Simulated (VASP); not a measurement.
**Adsorption of I2 on the (1 1 0) face of CaF2**

Does I2 stick to the (1 1 0) face of CaF2, and does it stay whole? The molecule starts over a bridge site, tilted. The start is a cell from a database of measured crystal structures.

Calculated with VASP 6.6.1; r2SCAN; plane waves and PAW (Ca_pv, F), in the first sound run; inputs show where later runs differ.

**1. Set-up**

The cell holds 24 atoms: 8 Ca and 16 F. Its edges and angles: a = 7.725 Å, b = 5.463 Å, c = 25.665 Å, α = 90.0°, β = 90.0°, γ = 90.0°. It derives from CaF2. the (1 1 0) slab of CaF2, cut from the database cell. Vacuum lies along c.

**2. Relaxing the slab**

The free atoms relax, while those held by selective dynamics keep their cut positions.

Contents of INCAR:

```
SYSTEM = CaF2
PREC = Normal
ENCUT = 400
EDIFF = 1E-05
NELM = 120
ISMEAR = 0
SIGMA = 0.05
LREAL = Auto
ALGO = Normal
METAGGA = R2SCAN
LASPH = .TRUE.
NBANDS = 112
LORBIT = 11
LWAVE = .FALSE.
LCHARG = .FALSE.
NCORE = 4
IBRION = 2
NSW = 40
ISIF = 2
EDIFFG = -0.03
POTIM = 0.4
MAXMIX = 40
IDIPOL = 3
LDIPOL = .TRUE.
DIPOL = 0.5 0.5 0.403
```

Contents of POSCAR:

```
CaF2
1.0
    7.7251415845      0.0000000000      0.0000000000
    0.0000000000      5.4625000000      0.0000000000
    0.0000000000      0.0000000000     25.6649561883
Ca F
8 16
Selective dynamics
Direct
    0.2500000000      0.5000000000      0.2902790900  F F F
    0.7500000000      0.5000000000      0.2902790900  F F F
    0.5000000000      0.0000000000      0.3655289900  F F F
    0.0000000000      0.0000000000      0.3655289900  F F F
    0.7500000000      0.5000000000      0.4407788900  T T T
    0.2500000000      0.5000000000      0.4407788900  T T T
    0.0000000000      0.0000000000      0.5160287900  T T T
    0.5000000000      0.0000000000      0.5160287900  T T T
    0.5000000000      0.7500000000      0.2902790900  F F F
    0.0000000000      0.7500000000      0.2902790900  F F F
    0.5000000000      0.2500000000      0.2902790900  F F F
    0.0000000000      0.2500000000      0.2902790900  F F F
    0.7500000000      0.2500000000      0.3655289900  F F F
    0.2500000000      0.2500000000      0.3655289900  F F F
    0.7500000000      0.7500000000      0.3655289900  F F F
    0.2500000000      0.7500000000      0.3655289900  F F F
    0.0000000000      0.7500000000      0.4407788900  T T T
    0.5000000000      0.7500000000      0.4407788900  T T T
    0.0000000000      0.2500000000      0.4407788900  T T T
    0.5000000000      0.2500000000      0.4407788900  T T T
    0.2500000000      0.2500000000      0.5160287900  T T T
    0.7500000000      0.2500000000      0.5160287900  T T T
    0.2500000000      0.7500000000      0.5160287900  T T T
    0.7500000000      0.7500000000      0.5160287900  T T T
```

Contents of KPOINTS:

```
Automatic mesh
0
Gamma
2 3 1
0 0 0
```

PAW data sets: Ca_pv and F (PBE family, release 64).

Run with:

```console
mpirun -np 4 vasp_std
```

What it wrote:

```text
[banner, memory and clock lines left out]
running    4 mpi-ranks, on    1 nodes
 distrk:  each k-point on    4 cores,    1 groups
 distr:  one band on    4 cores,    1 groups

 POSCAR found type information on POSCAR CaF
 POSCAR found :  2 types and      24 ions
|                                                                             |
|               ----> ADVICE to this user running VASP <----                  |
|                                                                             |
|     You enforced a specific xc type in the INCAR file but a different       |
|     [... a line on the potential file left out ...]
|     I HOPE YOU KNOW WHAT YOU ARE DOING!                                     |
|                                                                             |

 LDA part: xc-table for (None), standard interpolation
 POSCAR, INCAR and KPOINTS ok, starting setup
 FFT: planning ... GRIDC
 FFT: planning ... GRID_SOFT
 FFT: planning ... GRID
 WAVECAR not read
 entering main loop
       N       E                     dE             d eps       ncg     rms          rms(c)
DAV:   1     0.331785928941E+04    0.33179E+04   -0.55308E+04  1152   0.152E+03
DAV:   2     0.115691964216E+04   -0.21609E+04   -0.20494E+04   976   0.522E+02
DAV:   3    -0.506213997692E+02   -0.12075E+04   -0.11662E+04  1384   0.293E+02
DAV:   4    -0.254262291753E+03   -0.20364E+03   -0.20268E+03  1336   0.153E+02
DAV:   5    -0.259811978753E+03   -0.55497E+01   -0.55406E+01  1352   0.351E+01    0.183E+01
DAV:   6    -0.204676158790E+03    0.55136E+02   -0.20549E+01  1472   0.290E+01    0.725E+00
DAV:   7    -0.203897602318E+03    0.77856E+00   -0.11662E+01  1504   0.152E+01    0.572E+00
DAV:   8    -0.206202129854E+03   -0.23045E+01   -0.21220E+01  1432   0.280E+01    0.107E+01
DAV:   9    -0.203630888046E+03    0.25712E+01   -0.86046E+00  1432   0.142E+01    0.253E+00
DAV:  10    -0.203519715840E+03    0.11117E+00   -0.90221E-01  1400   0.409E+00    0.116E+00
DAV:  11    -0.203426490827E+03    0.93225E-01   -0.60014E-01  1520   0.365E+00    0.110E+00
DAV:  12    -0.203408082987E+03    0.18408E-01   -0.88206E-02  1320   0.176E+00    0.862E-01
DAV:  13    -0.203388060981E+03    0.20022E-01   -0.91117E-02  1440   0.161E+00    0.215E-01
DAV:  14    -0.203395226896E+03   -0.71659E-02   -0.23703E-02  1256   0.637E-01    0.112E-01
DAV:  15    -0.203406601557E+03   -0.11375E-01   -0.11443E-02  1352   0.509E-01    0.202E-01
DAV:  16    -0.203409320771E+03   -0.27192E-02   -0.25527E-03  1432   0.294E-01    0.914E-02
DAV:  17    -0.203416168150E+03   -0.68474E-02   -0.14686E-03  1136   0.167E-01    0.443E-02
DAV:  18    -0.203417187055E+03   -0.10189E-02   -0.10774E-03  1288   0.137E-01    0.387E-02
DAV:  19    -0.203418094477E+03   -0.90742E-03   -0.19899E-04  1256   0.788E-02    0.357E-02
DAV:  20    -0.203418261982E+03   -0.16750E-03   -0.84112E-05  1024   0.497E-02    0.154E-02
DAV:  21    -0.203418426824E+03   -0.16484E-03   -0.53517E-05   928   0.315E-02    0.441E-03
DAV:  22    -0.203418458643E+03   -0.31819E-04   -0.11662E-05   720   0.184E-02    0.382E-03
DAV:  23    -0.203418500408E+03   -0.41765E-04   -0.77734E-06   672   0.188E-02    0.304E-03
DAV:  24    -0.203418502382E+03   -0.19740E-05   -0.34360E-06   728   0.118E-02
   1 F= -.20341850E+03 E0= -.20341850E+03  d E =-.203419E+03
 curvature:   0.00 expect dE= 0.000E+00 dE for cont linesearch  0.000E+00
 trial: gam= 0.00000 g(F)=  0.234E+00 g(S)=  0.000E+00 ort = 0.000E+00 (trialstep = 0.100E+01)
 search vector abs. value=  0.234E+00
 bond charge predicted
       N       E                     dE             d eps       ncg     rms          rms(c)
DAV:   1    -0.203433187034E+03   -0.14687E-01   -0.29247E+01  1224   0.244E+01    0.113E+00
DAV:   2    -0.203605791680E+03   -0.17260E+00   -0.20011E+00  1328   0.557E+00    0.872E-01
DAV:   3    -0.203601450660E+03    0.43410E-02   -0.14081E-01  1368   0.203E+00    0.491E-01
DAV:   4    -0.203602544182E+03   -0.10935E-02   -0.29555E-02  1352   0.826E-01    0.249E-01
DAV:   5    -0.203604088812E+03   -0.15446E-02   -0.54588E-03  1344   0.518E-01    0.190E-01
DAV:   6    -0.203603999862E+03    0.88949E-04   -0.77878E-03  1448   0.565E-01    0.826E-02
DAV:   7    -0.203604574242E+03   -0.57438E-03   -0.32226E-03  1256   0.283E-01    0.108E-01
DAV:   8    -0.203604580985E+03   -0.67423E-05   -0.34232E-04  1368   0.119E-01    0.688E-02
DAV:   9    -0.203604661468E+03   -0.80483E-04   -0.76529E-04  1248   0.185E-01    0.208E-02
DAV:  10    -0.203604750854E+03   -0.89386E-04   -0.30443E-04  1344   0.843E-02    0.299E-02
DAV:  11    -0.203604841294E+03   -0.90440E-04   -0.12880E-04  1064   0.815E-02    0.143E-02
DAV:  12    -0.203604880605E+03   -0.39311E-04   -0.51425E-05  1096   0.407E-02    0.915E-03
DAV:  13    -0.203604950724E+03   -0.70119E-04   -0.33347E-05   840   0.314E-02    0.126E-02
DAV:  14    -0.203604958090E+03   -0.73653E-05   -0.21205E-05   760   0.331E-02
   2 F= -.20360496E+03 E0= -.20360496E+03  d E =-.186456E+00
[...]
3 F= -.20369167E+03 E0= -.20369167E+03  d E =-.273167E+00
[...]
4 F= -.20369312E+03 E0= -.20369312E+03  d E =-.274621E+00
[...]
5 F= -.20372882E+03 E0= -.20372882E+03  d E =-.357011E-01
[...]
6 F= -.20373575E+03 E0= -.20373575E+03  d E =-.426263E-01
[...]
7 F= -.20373583E+03 E0= -.20373583E+03  d E =-.427043E-01
[...]
8 F= -.20373828E+03 E0= -.20373828E+03  d E =-.245260E-02
 trial-energy change:   -0.002453  1 .order   -0.002165   -0.002888   -0.001443
 step:   1.9634(harm=  2.8487)  dis= 0.00600  next Energy=  -203.738569 (dE=-0.274E-02)
 bond charge predicted
       N       E                     dE             d eps       ncg     rms          rms(c)
DAV:   1    -0.203738281245E+03   -0.45121E-05   -0.12473E-01  1192   0.135E+00    0.609E-02
DAV:   2    -0.203738697471E+03   -0.41623E-03   -0.56166E-03  1240   0.330E-01    0.169E-02
DAV:   3    -0.203738760661E+03   -0.63190E-04   -0.33829E-04  1296   0.714E-02    0.374E-03
DAV:   4    -0.203738768489E+03   -0.78285E-05   -0.65786E-06   624   0.187E-02
   9 F= -.20373877E+03 E0= -.20373877E+03  d E =-.294031E-02
 curvature:  -1.04 expect dE=-0.316E-03 dE for cont linesearch -0.172E-03
 trial: gam=-0.16445 g(F)=  0.305E-03 g(S)=  0.000E+00 ort = 0.632E-03 (trialstep = 0.153E+01)
 search vector abs. value=  0.162E-03
 reached required accuracy - stopping structural energy minimisation
```

Run time: 29 min. Hardware: 4 MPI ranks of Intel Xeon Platinum 8488C (Sapphire Rapids), shared host; peak memory 1.1 GiB.

Lines that name or quote the potential files are left out of all logs, and their timing lines are given in words.

Parts of OUTCAR (step 2):

```text
ion  position               nearest neighbor table
   1  0.250  0.500  0.290-  14 2.37  16 2.37  11 2.37  12 2.37   9 2.37  10 2.37   6 3.86   4 3.86
                             3 3.86   3 3.86   4 3.86   2 3.86   2 3.86
   2  0.750  0.500  0.290-  13 2.37  15 2.37  11 2.37  12 2.37   9 2.37  10 2.37   5 3.86   4 3.86
                             3 3.86   3 3.86   4 3.86   1 3.86   1 3.86
   3  0.500  0.000  0.366-  18 2.37  20 2.37   9 2.37  11 2.37  15 2.37  16 2.37  13 2.37  14 2.37
                             8 3.86   6 3.86   5 3.86   5 3.86   6 3.86   1 3.86   2 3.86   2 3.86
   4  0.000  0.000  0.366-  17 2.37  19 2.37  10 2.37  12 2.37  15 2.37  16 2.37  13 2.37  14 2.37
                             7 3.86   6 3.86   5 3.86   5 3.86   6 3.86   1 3.86   2 3.86   2 3.86
   5  0.750  0.500  0.441-  13 2.37  15 2.37  22 2.37  24 2.37  19 2.37  20 2.37  17 2.37  18 2.37
                             2 3.86   3 3.86   4 3.86   3 3.86   4 3.86   7 3.86   8 3.86   7 3.86
   6  0.250  0.500  0.441-  14 2.37  16 2.37  21 2.37  23 2.37  19 2.37  20 2.37  17 2.37  18 2.37
                             1 3.86   3 3.86   4 3.86   3 3.86   4 3.86   7 3.86   8 3.86   7 3.86
   7  0.000  0.000  0.516-  17 2.37  19 2.37  21 2.37  22 2.37  23 2.37  24 2.37   4 3.86   5 3.86
                             6 3.86   5 3.86   6 3.86   8 3.86   8 3.86
   8  0.500  0.000  0.516-  18 2.37  20 2.37  21 2.37  22 2.37  23 2.37  24 2.37   3 3.86   5 3.86
                             6 3.86   5 3.86   6 3.86   7 3.86   7 3.86
   9  0.500  0.750  0.290-   3 2.37   2 2.37   1 2.37
  10  0.000  0.750  0.290-   4 2.37   2 2.37   1 2.37
  11  0.500  0.250  0.290-   3 2.37   2 2.37   1 2.37
  12  0.000  0.250  0.290-   4 2.37   2 2.37   1 2.37
  13  0.750  0.250  0.366-   5 2.37   2 2.37   4 2.37   3 2.37
  14  0.250  0.250  0.366-   6 2.37   1 2.37   4 2.37   3 2.37
  15  0.750  0.750  0.366-   5 2.37   2 2.37   4 2.37   3 2.37
  16  0.250  0.750  0.366-   6 2.37   1 2.37   4 2.37   3 2.37
  17  0.000  0.750  0.441-   4 2.37   7 2.37   6 2.37   5 2.37
  18  0.500  0.750  0.441-   3 2.37   8 2.37   6 2.37   5 2.37
  19  0.000  0.250  0.441-   4 2.37   7 2.37   6 2.37   5 2.37
  20  0.500  0.250  0.441-   3 2.37   8 2.37   6 2.37   5 2.37
  21  0.250  0.250  0.516-   6 2.37   7 2.37   8 2.37
  22  0.750  0.250  0.516-   5 2.37   7 2.37   8 2.37
  23  0.250  0.750  0.516-   6 2.37   7 2.37   8 2.37
  24  0.750  0.750  0.516-   5 2.37   7 2.37   8 2.37

  LATTYP: Found a simple orthorhombic cell.
 ALAT       =     5.4625000000
 B/A-ratio  =     1.4142135624
 C/A-ratio  =     4.6983901489

 Subroutine GETGRP returns: Found  8 space group operations
 (whereof  4 operations were pure point group operations)

The static configuration has the point symmetry C_2v.
 The point group associated with its full space group is D_2h.

 Found      4 irreducible k-points:

   k-points           NKPTS =      4   k-points in BZ     NKDIM =      4   number of bands    NBANDS=    112

   dimension x,y,z NGX =    40 NGY =   28 NGZ =  126
   dimension x,y,z NGXF=    80 NGYF=   56 NGZF=  252

   ENCUT  =  400.0 eV  29.40 Ry    5.42 a.u.  12.60  8.91 41.85*2*pi/ulx,y,z

   NELECT =     176.0000    total number of electrons

 k-points in reciprocal lattice and weights: Automatic mesh
   0.00000000  0.00000000  0.00000000       0.167
   0.50000000  0.00000000  0.00000000       0.167
   0.00000000  0.33333333  0.00000000       0.333
   0.50000000  0.33333333  0.00000000       0.333

 dipolmoment           0.000000      0.000000      0.162548 electrons x Angstroem

 average (electrostatic) potential at core
       1 -55.2784       2 -55.2784       3 -54.1987       4 -54.1987       5 -54.4314
       6 -54.4314       7 -54.8074       8 -54.8074       9 -84.7645      10 -84.7645
      11 -84.7645      12 -84.7645      13 -85.2025      14 -85.2025      15 -85.2025
      16 -85.2025      17 -85.6276      18 -85.6276      19 -85.6276      20 -85.6276
      21 -84.8102      22 -84.8102      23 -84.8102      24 -84.8102

 E-fermi :  -4.6318

 k-point     1 :       0.0000    0.0000    0.0000
  band No.  band energies     occupation
    ...
     84      -5.4851      2.00000
     85      -5.0424      2.00000
     86      -4.9850      2.00000
     87      -4.9499      2.00000
     88      -4.8963      2.00000
     89       0.9500      0.00000
     90       1.5739      0.00000
     91       1.7669      0.00000
     92       2.5677      0.00000
     93       2.7127      0.00000
    ...

 k-point     2 :       0.5000    0.0000    0.0000
  band No.  band energies     occupation
    ...
     84      -5.5139      2.00000
     85      -4.9832      2.00000
     86      -4.9832      2.00000
     87      -4.9328      2.00000
     88      -4.9328      2.00000
     89       1.5478      0.00000
     90       1.5478      0.00000
     91       2.1840      0.00000
     92       2.1840      0.00000
     93       2.3954      0.00000
    ...

 k-point     3 :       0.0000    0.3333    0.0000
  band No.  band energies     occupation
    ...
     84      -5.6288      2.00000
     85      -5.4355      2.00000
     86      -5.4187      2.00000
     87      -5.4131      2.00000
     88      -5.3241      2.00000
     89       1.4448      0.00000
     90       2.0988      0.00000
     91       2.3165      0.00000
     92       2.9410      0.00000
     93       3.0402      0.00000
    ...

  Total      -29.9468846    -19.2365311    -20.7835183      0.0000000      0.0000000      0.0000000
  in kB      -44.3020483    -28.4576423    -30.7461843      0.0000000      0.0000000      0.0000000
  external PRESSURE =     -34.5019583 kB  Pullay stress =       0.0000000 kB

  energy-cutoff  :      400.00
  volume of cell :     1083.02
      direct lattice vectors                 reciprocal lattice vectors
     7.725141585  0.000000000  0.000000000     0.129447466  0.000000000  0.000000000
     0.000000000  5.462500000  0.000000000     0.000000000  0.183066362  0.000000000
     0.000000000  0.000000000 25.664956188     0.000000000  0.000000000  0.038963636

 POSITION                                       TOTAL-FORCE (eV/Angst)
 -----------------------------------------------------------------------------------
      1.93129      2.73125      7.45000         0.000000     -0.000000      1.408397
      5.79386      2.73125      7.45000         0.000000     -0.000000      1.408397
      3.86257      0.00000      9.38129         0.000000     -0.000000     -0.637280
      0.00000      0.00000      9.38129         0.000000     -0.000000     -0.637280
      5.79386      2.73125     11.40361         0.000000     -0.000000     -0.018620
      1.93129      2.73125     11.40361         0.000000     -0.000000     -0.018620
      0.00000      0.00000     13.10675         0.000000     -0.000000     -0.026663
      3.86257      0.00000     13.10675         0.000000     -0.000000     -0.026663
      3.86257      4.09688      7.45000         0.000000     -0.586560     -0.386245
      0.00000      4.09688      7.45000         0.000000     -0.586560     -0.386245
      3.86257      1.36563      7.45000        -0.000000      0.586560     -0.386245
      0.00000      1.36563      7.45000         0.000000      0.586560     -0.386245
      5.79386      1.36563      9.38129        -0.000000      0.146289      0.044020
      1.93129      1.36563      9.38129         0.000000      0.146289      0.044020
      5.79386      4.09688      9.38129         0.000000     -0.146289      0.044020
      1.93129      4.09688      9.38129         0.000000     -0.146289      0.044020
      0.00000      4.09076     11.31500         0.000000     -0.025588      0.006417
      3.86257      4.09076     11.31500         0.000000     -0.025588      0.006417
      0.00000      1.37174     11.31500         0.000000      0.025588      0.006417
      3.86257      1.37174     11.31500         0.000000      0.025588      0.006417
      1.93129      1.29536     13.26631         0.000000      0.003848     -0.027109
      5.79386      1.29536     13.26631         0.000000      0.003848     -0.027109
      1.93129      4.16714     13.26631         0.000000     -0.003848     -0.027109
      5.79386      4.16714     13.26631        -0.000000     -0.003848     -0.027109
 -----------------------------------------------------------------------------------
    total drift:                                0.000000      0.000000     -0.236984

  FREE ENERGIE OF THE ION-ELECTRON SYSTEM (eV)
  ---------------------------------------------------
  free  energy   TOTEN  =      -203.7387684891 eV

  energy  without entropy=     -203.7387684891  energy(sigma->0) =     -203.73876849

 reached required accuracy - stopping structural energy minimisation

 vacuum level on the upper side and lower side of the slab         2.056         1.342

 total charge
# of ion       s       p       d       tot
------------------------------------------
    1        0.181   6.139   0.434   6.754
    2        0.181   6.139   0.434   6.754
    3        0.201   6.176   0.499   6.876
    4        0.201   6.176   0.499   6.876
    5        0.197   6.171   0.486   6.853
    6        0.197   6.171   0.486   6.853
    7        0.206   6.173   0.524   6.903
    8        0.206   6.173   0.524   6.903
    9        1.770   4.410   0.000   6.179
   10        1.770   4.410   0.000   6.179
   11        1.770   4.410   0.000   6.179
   12        1.770   4.410   0.000   6.179
   13        1.771   4.429   0.000   6.200
   14        1.771   4.429   0.000   6.200
   15        1.771   4.429   0.000   6.200
   16        1.771   4.429   0.000   6.200
   17        1.772   4.440   0.000   6.212
   18        1.772   4.440   0.000   6.212
   19        1.772   4.440   0.000   6.212
   20        1.772   4.440   0.000   6.212
   21        1.771   4.416   0.000   6.187
   22        1.771   4.416   0.000   6.187
   23        1.771   4.416   0.000   6.187
   24        1.771   4.416   0.000   6.187
--------------------------------------------------
tot         29.903 120.095   3.886 153.884

[... 1 further part left out ...]
```

CONTCAR:

```
CaF2
   1.00000000000000
     7.7251415845000002    0.0000000000000000    0.0000000000000000
     0.0000000000000000    5.4625000000000004    0.0000000000000000
     0.0000000000000000    0.0000000000000000   25.6649561882999997
  Ca              F
     8    16
Selective dynamics
Direct
     0.2500000000000000    0.5000000000000000    0.2902790899999985   F   F   F
     0.7500000000000000    0.5000000000000000    0.2902790899999985   F   F   F
     0.5000000000000000    0.0000000000000000    0.3655289900000014   F   F   F
     0.0000000000000000    0.0000000000000000    0.3655289900000014   F   F   F
     0.7500000000000000    0.5000000000000000    0.4443259747387293   T   T   T
     0.2500000000000000    0.5000000000000000    0.4443259747387293   T   T   T
     0.0000000000000000    0.0000000000000000    0.5106866314936883   T   T   T
     0.5000000000000000    0.0000000000000000    0.5106866314936883   T   T   T
     0.5000000000000000    0.7500000000000000    0.2902790899999985   F   F   F
     0.0000000000000000    0.7500000000000000    0.2902790899999985   F   F   F
     0.5000000000000000    0.2500000000000000    0.2902790899999985   F   F   F
     0.0000000000000000    0.2500000000000000    0.2902790899999985   F   F   F
     0.7500000000000000    0.2500000000000000    0.3655289900000014   F   F   F
     0.2500000000000000    0.2500000000000000    0.3655289900000014   F   F   F
     0.7500000000000000    0.7500000000000000    0.3655289900000014   F   F   F
     0.2500000000000000    0.7500000000000000    0.3655289900000014   F   F   F
     0.0000000000000000    0.7488802940928471    0.4408737186180910   T   T   T
     0.5000000000000000    0.7488802940928471    0.4408737186180910   T   T   T
     0.0000000000000000    0.2511197059071529    0.4408737186180910   T   T   T
     0.5000000000000000    0.2511197059071529    0.4408737186180910   T   T   T
     0.2500000000000000    0.2371365437331677    0.5169037253028920   T   T   T
     0.7500000000000000    0.2371365437331677    0.5169037253028920   T   T   T
     0.2500000000000000    0.7628634562668323    0.5169037253028920   T   T   T
     0.7500000000000000    0.7628634562668323    0.5169037253028920   T   T   T
```

The gap is read on the k-mesh alone, so it is an upper bound where the band edges lie off the mesh. The PAW data sets were made with PBE, which is usual practice but a small mismatch for other functionals. The run keeps the 4 symmetry operations of its start, so it cannot find a distortion of lower symmetry.

(Continued in part 2 of 11.)

[Lines on the potential files, build, host, timing and source positions are cut from VASP's logs without a mark.]

[Logs are printed without paths, hosts, clocks, repeated set-up lines and the standing remarks that a program may print on its own settings, such as how far it seeks lower states.]

[Hosts, paths, dates, database ids (printed as entryN), source tags and the programs' standing remarks are cut or masked in the printed files.]

[Runs that stopped without an error message from VASP are left out.]

[In band tables of VASP the shares of atoms and orbitals are scaled to a sum of 1 inside the atoms' spheres.]
